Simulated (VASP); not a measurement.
# CuF2 (P4/mmm) in VASP: further runs, part 2 of 2

VASP 6.6.1. Earlier steps stand in the parts before.

### Step 3. Single point, BLYP

Input file INCAR:

```
SYSTEM = CuF2
PREC = Accurate
ENCUT = 520
EDIFF = 1E-6
ISMEAR = -1
SIGMA = 0.1
LREAL = .FALSE.
LASPH = .TRUE.
NELM = 60
ALGO = Normal
ISIF = 2
LWAVE = .FALSE.
LCHARG = .FALSE.
GGA = B5
ALDAX = 1.0
AGGAX = 1.0
AGGAC = 1.0
ALDAC = 0.0
NBANDS = 20
```

Input file KPOINTS:

```
regular mesh
0
G
  9 9 9
  0 0 0
```

Input file POSCAR:

```
CuF2
1.0
    3.7470110000      0.0000000000      0.0000000000
    0.0000000000      3.7470110000      0.0000000000
    0.0000000000      0.0000000000      3.6073050000
Cu F
1 2
Direct
    0.0000000000      0.0000000000      0.0000000000
    0.5000000000      0.0000000000      0.0000000000
    0.0000000000      0.5000000000      0.0000000000
```

Potentials or basis: VASP PAW PBE potentials, release 64 (Cu, F).

Started as:

```
> cat potpaw_PBE.64/Cu/POTCAR potpaw_PBE.64/F/POTCAR > POTCAR
> mpirun -np 1 vasp_std > vasp.out
```

OUTCAR:

```text
SYSTEM = CuF2
   PREC = Accurate
   ENCUT = 520
   EDIFF = 1E-6
   ISMEAR = -1
   LREAL = .FALSE.
   LASPH = .TRUE.
   NELM = 60
   ISIF = 2
   GGA = B5

 ion  position               nearest neighbor table
   1  0.000  0.000  0.000-   2 1.87   3 1.87   3 1.87   2 1.87
   2  0.500  0.000  0.000-   1 1.87   1 1.87
   3  0.000  0.500  0.000-   1 1.87   1 1.87

  LATTYP: Found a simple tetragonal cell.
 ALAT       =     3.7470110000
 C/A-ratio  =     0.9627153483

  Lattice vectors:

 A1 = (   3.7470110000,   0.0000000000,   0.0000000000)
 A2 = (   0.0000000000,   3.7470110000,   0.0000000000)
 A3 = (   0.0000000000,   0.0000000000,   3.6073050000)

Analysis of symmetry for initial positions (statically):
=====================================================================
 Subroutine PRICEL returns:
 Original cell was already a primitive cell.

 Routine SETGRP: Setting up the symmetry group for a
 simple tetragonal supercell.

 Subroutine GETGRP returns: Found 16 space group operations
 (whereof 16 operations were pure point group operations)
 out of a pool of 16 trial point group operations.

The static configuration has the point symmetry D_4h.

Analysis of symmetry for dynamics (positions and initial velocities):
=====================================================================
 Subroutine PRICEL returns:
 Original cell was already a primitive cell.

 Routine SETGRP: Setting up the symmetry group for a
 simple tetragonal supercell.

 Subroutine GETGRP returns: Found 16 space group operations
 (whereof 16 operations were pure point group operations)
 out of a pool of 16 trial point group operations.

The dynamic configuration has the point symmetry D_4h.

 Subroutine INISYM returns: Found 16 space group operations
 (whereof 16 operations are pure point group operations),
 and found     1 'primitive' translations

----------------------------------------------------------------------------------------

                                     Primitive cell

  volume of cell :      50.6469

  direct lattice vectors                    reciprocal lattice vectors
     3.747011000  0.000000000  0.000000000     0.266879387  0.000000000  0.000000000
     0.000000000  3.747011000  0.000000000     0.000000000  0.266879387  0.000000000
     0.000000000  0.000000000  3.607305000     0.000000000  0.000000000  0.277215262

  length of vectors
     3.747011000  3.747011000  3.607305000     0.266879387  0.266879387  0.277215262

  position of ions in fractional coordinates (direct lattice)
     0.000000000  0.000000000  0.000000000
     0.500000000  0.000000000  0.000000000
     0.000000000  0.500000000  0.000000000

  ion indices of the primitive-cell ions
   primitive index   ion index
                 1           1
                 2           2
                 3           3

----------------------------------------------------------------------------------------

 KPOINTS: regular mesh

Automatic generation of k-mesh.
 Grid dimensions read from file:
 generate k-points for:    9    9    9

 Generating k-lattice:

  Cartesian coordinates                     Fractional coordinates (reciprocal lattice)
     0.029653265  0.000000000  0.000000000     0.111111111  0.000000000  0.000000000
     0.000000000  0.029653265  0.000000000     0.000000000  0.111111111  0.000000000
     0.000000000  0.000000000  0.030801696     0.000000000  0.000000000  0.111111111

  Length of vectors
     0.029653265  0.029653265  0.030801696

  Shift w.r.t. Gamma in fractional coordinates (k-lattice)
     0.000000000  0.000000000  0.000000000

 Subroutine IBZKPT returns following result:
 ===========================================

 Found     75 irreducible k-points:

 Following reciprocal coordinates:
            Coordinates               Weight
  0.000000  0.000000  0.000000      1.000000
  0.111111  0.000000  0.000000      4.000000
  0.222222  0.000000  0.000000      4.000000
  0.333333  0.000000  0.000000      4.000000
  0.444444  0.000000  0.000000      4.000000
  0.111111  0.111111  0.000000      4.000000
[... 16 lines left out ...]
  0.333333  0.111111  0.111111     16.000000
  0.444444  0.111111  0.111111     16.000000
 [... further k-points ...]
   k-points           NKPTS =     75   k-points in BZ     NKDIM =     75   number of bands    NBANDS=     20
   number of dos      NEDOS =    301   number of ions     NIONS =      3
   total plane-waves  NPLWV =  21952
   dimension x,y,z NGX =    28 NGY =   28 NGZ =   28
   dimension x,y,z NGXF=    56 NGYF=   56 NGZF=   56
   ions per type =               1   2
   NGX,Y,Z   is equivalent  to a cutoff of  12.42, 12.42, 12.90 a.u.
   NGXF,Y,Z  is equivalent  to a cutoff of  24.85, 24.85, 25.81 a.u.
 SYSTEM =  CuF2
   PREC   = accura    normal or accurate (medium, high low for compatibility)
   ISTART =      0    job   : 0-new  1-cont  2-samecut
   ICHARG =      2    charge: 1-file 2-atom 10-const
   ISPIN  =      1    spin polarized calculation?
   LNONCOLLINEAR =      F non collinear calculations
   LSORBIT =      F    spin-orbit coupling
   LASPH  =      T    aspherical Exc in radial PAW
   ENCUT  =  520.0 eV  38.22 Ry    6.18 a.u.   6.97  6.97  6.71*2*pi/ulx,y,z
   NELM   =     60;   NELMIN=  2; NELMDL= -5     # of ELM steps
   EDIFF  = 0.1E-05   stopping-criterion for ELM
   LREAL  =      F    real-space projection
   EDIFFG = 0.1E-04   stopping-criterion for IOM
   NSW    =      0    number of steps for IOM
   IBRION =     -1    ionic relax: 0-MD 1-quasi-New 2-CG
   NFREE  =      0    steps in history (QN), initial steepest desc. (CG)
   ISIF   =      2    stress and relaxation
   ISYM   =      2    0-nonsym 1-usesym 2-fastsym
   POTIM  = 0.5000    time-step for ionic-motion
   TEBEG  =    0.0;   TEEND  =   0.0 temperature during run
   PSTRESS=    0.0 pullay stress
   NELECT =      25.0000    total number of electrons
   NUPDOWN=      -1.0000    fix difference up-down
   EMIN   =  10.00;   EMAX   =-10.00  energy-range for DOS
   EFERMI =   0.00;   METHOD = LEGACY
   ISMEAR =    -1;   SIGMA  =   0.10  broadening in eV -4-tet -1-fermi 0-gaus
   EFERMI_NEDOS =   21; number of points for ismear=-14 and -15
   IALGO  =     38    algorithm
   IMIX   =      4    mixing-type and parameters
     AMIX     =   0.40;   BMIX     =  1.00
     AMIX_MAG =   1.60;   BMIX_MAG =  1.00
  volume/ion in A,a.u.               =      16.88       113.93
  Fermi-wavevector in a.u.,A,eV,Ry     =   1.293810  2.444947 22.775402  1.673945
  Thomas-Fermi vector in A             =   2.425432
   LORBIT       =      0    0 simple, 1 ext, 2 COOP (PROOUT), +10 PAW based schemes
   GGA     = B5    functional components
   LHFCALC =     F    Hartree Fock is set to
   AEXX    =    0.0000 exact exchange contribution
   IVDW    =     0    specifies the selected vdW correction
   LEPSILON=     F    determine dielectric tensor
   LRPA    =     F    only Hartree local field effects (RPA)
 non-spin polarized calculation
  energy-cutoff  :      520.00
  volume of cell :       50.65
 maximum number of plane-waves:      1384
 NGX is ok and might be reduce to    28
   NGX = 13   NGY = 13   NGZ = 13

 number of electron      24.9999988 magnetization

 Free energy of the ion-electron system (eV)
  ---------------------------------------------------
  ext. energy  EPLUGINS =         0.00000000
  ---------------------------------------------------
  free energy    TOTEN  =       -11.10168537 eV

  energy without entropy =      -11.06445088  energy(sigma->0) =      -11.08306812

 E-fermi :  -1.3136     XC(G=0):  -7.8667

 val. band max:       -1.3146227277   @ k =   0.2222   0.2222   0.3333
 cond. band min:      -1.3123535245   @ k =   0.2222   0.2222   0.4444
 fundamental gap:      0.0022692032
 Fermi energy:        -1.3135624639

 k-point     1 :       0.0000    0.0000    0.0000
  band No.  band energies     occupation
      1     -23.6280      2.00000
      2     -22.9359      2.00000
      3      -6.2443      2.00000
      4      -6.2443      2.00000
      5      -4.5660      2.00000
      6      -3.7270      2.00000
[... 12 lines left out ...]
     19      13.6127      0.00000
     20      15.0659      0.00000
[... 507 lines left out ...]
 k-point    24 :       0.4444    0.1111    0.1111
  band No.  band energies     occupation
      1     -23.2826      2.00000
      2     -23.1112      2.00000
      3      -7.7315      2.00000
      4      -6.2293      2.00000
      5      -5.2866      2.00000
      6      -4.9249      2.00000
[... 12 lines left out ...]
     19      14.9833      0.00000
     20      15.2435      0.00000

 [... further k-points ...]

------------------------ aborting loop because EDIFF is reached ----------------------------------------

  FORCE on cell =-STRESS in cart. coord.  units (eV):
  Direction    XX          YY          ZZ          XY          YZ          ZX
  --------------------------------------------------------------------------------------
  -------------------------------------------------------------------------------------
  Total        0.9923550      0.9923550      0.1450919      0.0000000      0.0000000      0.0000000
  in kB       31.3924235     31.3924235      4.5898747      0.0000000      0.0000000      0.0000000
  external PRESSURE =      22.4582405 kB  Pullay stress =       0.0000000 kB

 VOLUME and BASIS-vectors are now :
 -----------------------------------------------------------------------------
  energy-cutoff  :      520.00
  volume of cell :       50.65
      direct lattice vectors                 reciprocal lattice vectors
     3.747011000  0.000000000  0.000000000     0.266879387  0.000000000  0.000000000
     0.000000000  3.747011000  0.000000000     0.000000000  0.266879387  0.000000000
     0.000000000  0.000000000  3.607305000     0.000000000  0.000000000  0.277215262

 POSITION                                       TOTAL-FORCE (eV/Angst)
 -----------------------------------------------------------------------------------
      0.00000      0.00000      0.00000         0.000000      0.000000      0.000000
      1.87351      0.00000      0.00000         0.000000      0.000000      0.000000
      0.00000      1.87351      0.00000         0.000000      0.000000      0.000000
 -----------------------------------------------------------------------------------
    total drift:                               -0.000000      0.000000     -0.000000

  FREE ENERGIE OF THE ION-ELECTRON SYSTEM (eV)
  ---------------------------------------------------
  free  energy   TOTEN  =       -11.1016853693 eV

  energy  without entropy=      -11.0644508752  energy(sigma->0) =      -11.08306812
```

stdout:

```text
POSCAR found type information on POSCAR CuF
 POSCAR found :  2 types and       3 ions
 scaLAPACK will be used
 -----------------------------------------------------------------------------
|                                                                             |
|                                                                             |
|     You enforced a specific xc type in the INCAR file but a different       |
|     I HOPE YOU KNOW WHAT YOU ARE DOING!                                     |
|                                                                             |
 -----------------------------------------------------------------------------

 LDA part: xc-table for (Slater(with rela. corr.)+VWN5), standard interpolation
 POSCAR, INCAR and KPOINTS ok, starting setup
 FFT: planning ... GRIDC
 FFT: planning ... GRID_SOFT
 FFT: planning ... GRID
 WAVECAR not read
 entering main loop
```

Wall time 1.7 min (1 thread of Intel Xeon 8259CL, shared host); peak memory 0.2 GiB.

Results:

* Free energy: -11.1017 eV
* Pressure: 2.2 GPa
* Band gap on the k mesh: zero (an odd number of electrons rules out a gap without spin polarisation)

Caveat: the PAW data sets were made with another functional, which shifts forces and pressure a little; an odd number of electrons without spin polarisation forces a metal; a magnetic or distorted state may lie lower. With open d or f shells a metallic result of BLYP can be an artefact of self-interaction; +U or a hybrid may open a gap.

### Step 4. Single point, LDA

Input file INCAR:

```
PREC = Accurate
ENCUT = 520
EDIFF = 1E-6
ISMEAR = -1
SIGMA = 0.1
LREAL = F
LASPH = T
NELM = 60
ALGO = Normal
ISIF = 2
LWAVE = F
LCHARG = F
GGA = CA
NBANDS = 20
```

Input file KPOINTS:

```
Automatic mesh
0
Gamma
  9 9 9
```

POSCAR is that of step 3.

Potentials or basis: VASP PAW LDA potentials, release 64 (Cu, F).

Started as:

```
> cat potpaw_LDA.64/Cu/POTCAR potpaw_LDA.64/F/POTCAR > POTCAR
> mpirun -np 1 vasp_std > vasp.out
```

Wall time 86 s (1 thread of Intel Xeon 8259CL, shared host); peak memory 0.19 GiB.

It converged, with:

* Free energy: -13.2141 eV
* Pressure: -6.4 GPa
* Band gap on the k mesh: zero (an odd number of electrons rules out a gap without spin polarisation)

Stress tensor (GPa, compression positive):
```
-9.00  0.00  0.00
 0.00 -9.00  0.00
 0.00  0.00 -1.23
```

Levels at points of the mesh, in eV from the Fermi level:
| k point | band 9 | band 10 | band 11 | band 12 | band 13 | band 14 | band 15 | band 16 | band 17 | band 18 |
| --- | --- | --- | --- | --- | --- | --- | --- | --- | --- | --- |
| (0.00, 0.00, 0.00) | -1.92 | -1.63 | -1.52 | -1.52 | -1.51 | 3.20 | 10.69 | 13.09 | 14.06 | 14.06 |

Caveat: the stress differs along the axes, from -9 to -1 GPa; an odd number of electrons without spin polarisation forces a metal; a magnetic or distorted state may lie lower. With open d or f shells a metallic result of LDA can be an artefact of self-interaction; +U or a hybrid may open a gap.

### Step 5. Overview

```csv
level,potentials or basis,gap on the mesh (eV),pressure (GPa)
PBEsol,"VASP PAW PBE potentials, release 64 (Cu, F)",none,-2.7
BLYP,"VASP PAW PBE potentials, release 64 (Cu, F)",none,2.2
LDA,"VASP PAW LDA potentials, release 64 (Cu, F)",none,-6.4
```

Alike in all rows: task single point; no spin polarisation; cell as given; k mesh 9 × 9 × 9; cutoff (eV) 520; smearing fermi-dirac 0.1 eV.

Caveats: an odd number of electrons without spin polarisation forces a metal; a magnetic or distorted state may lie lower; the PAW data sets were made with another functional, which shifts forces and pressure a little (at least some runs); the stress differs along the axes, from -9 to -1 GPa (at least some runs).

Total energies depend on the potentials used, so only differences within one code and one set of settings carry meaning.

The gap in the log of VASP goes by the Fermi energy; the results here count the filled bands.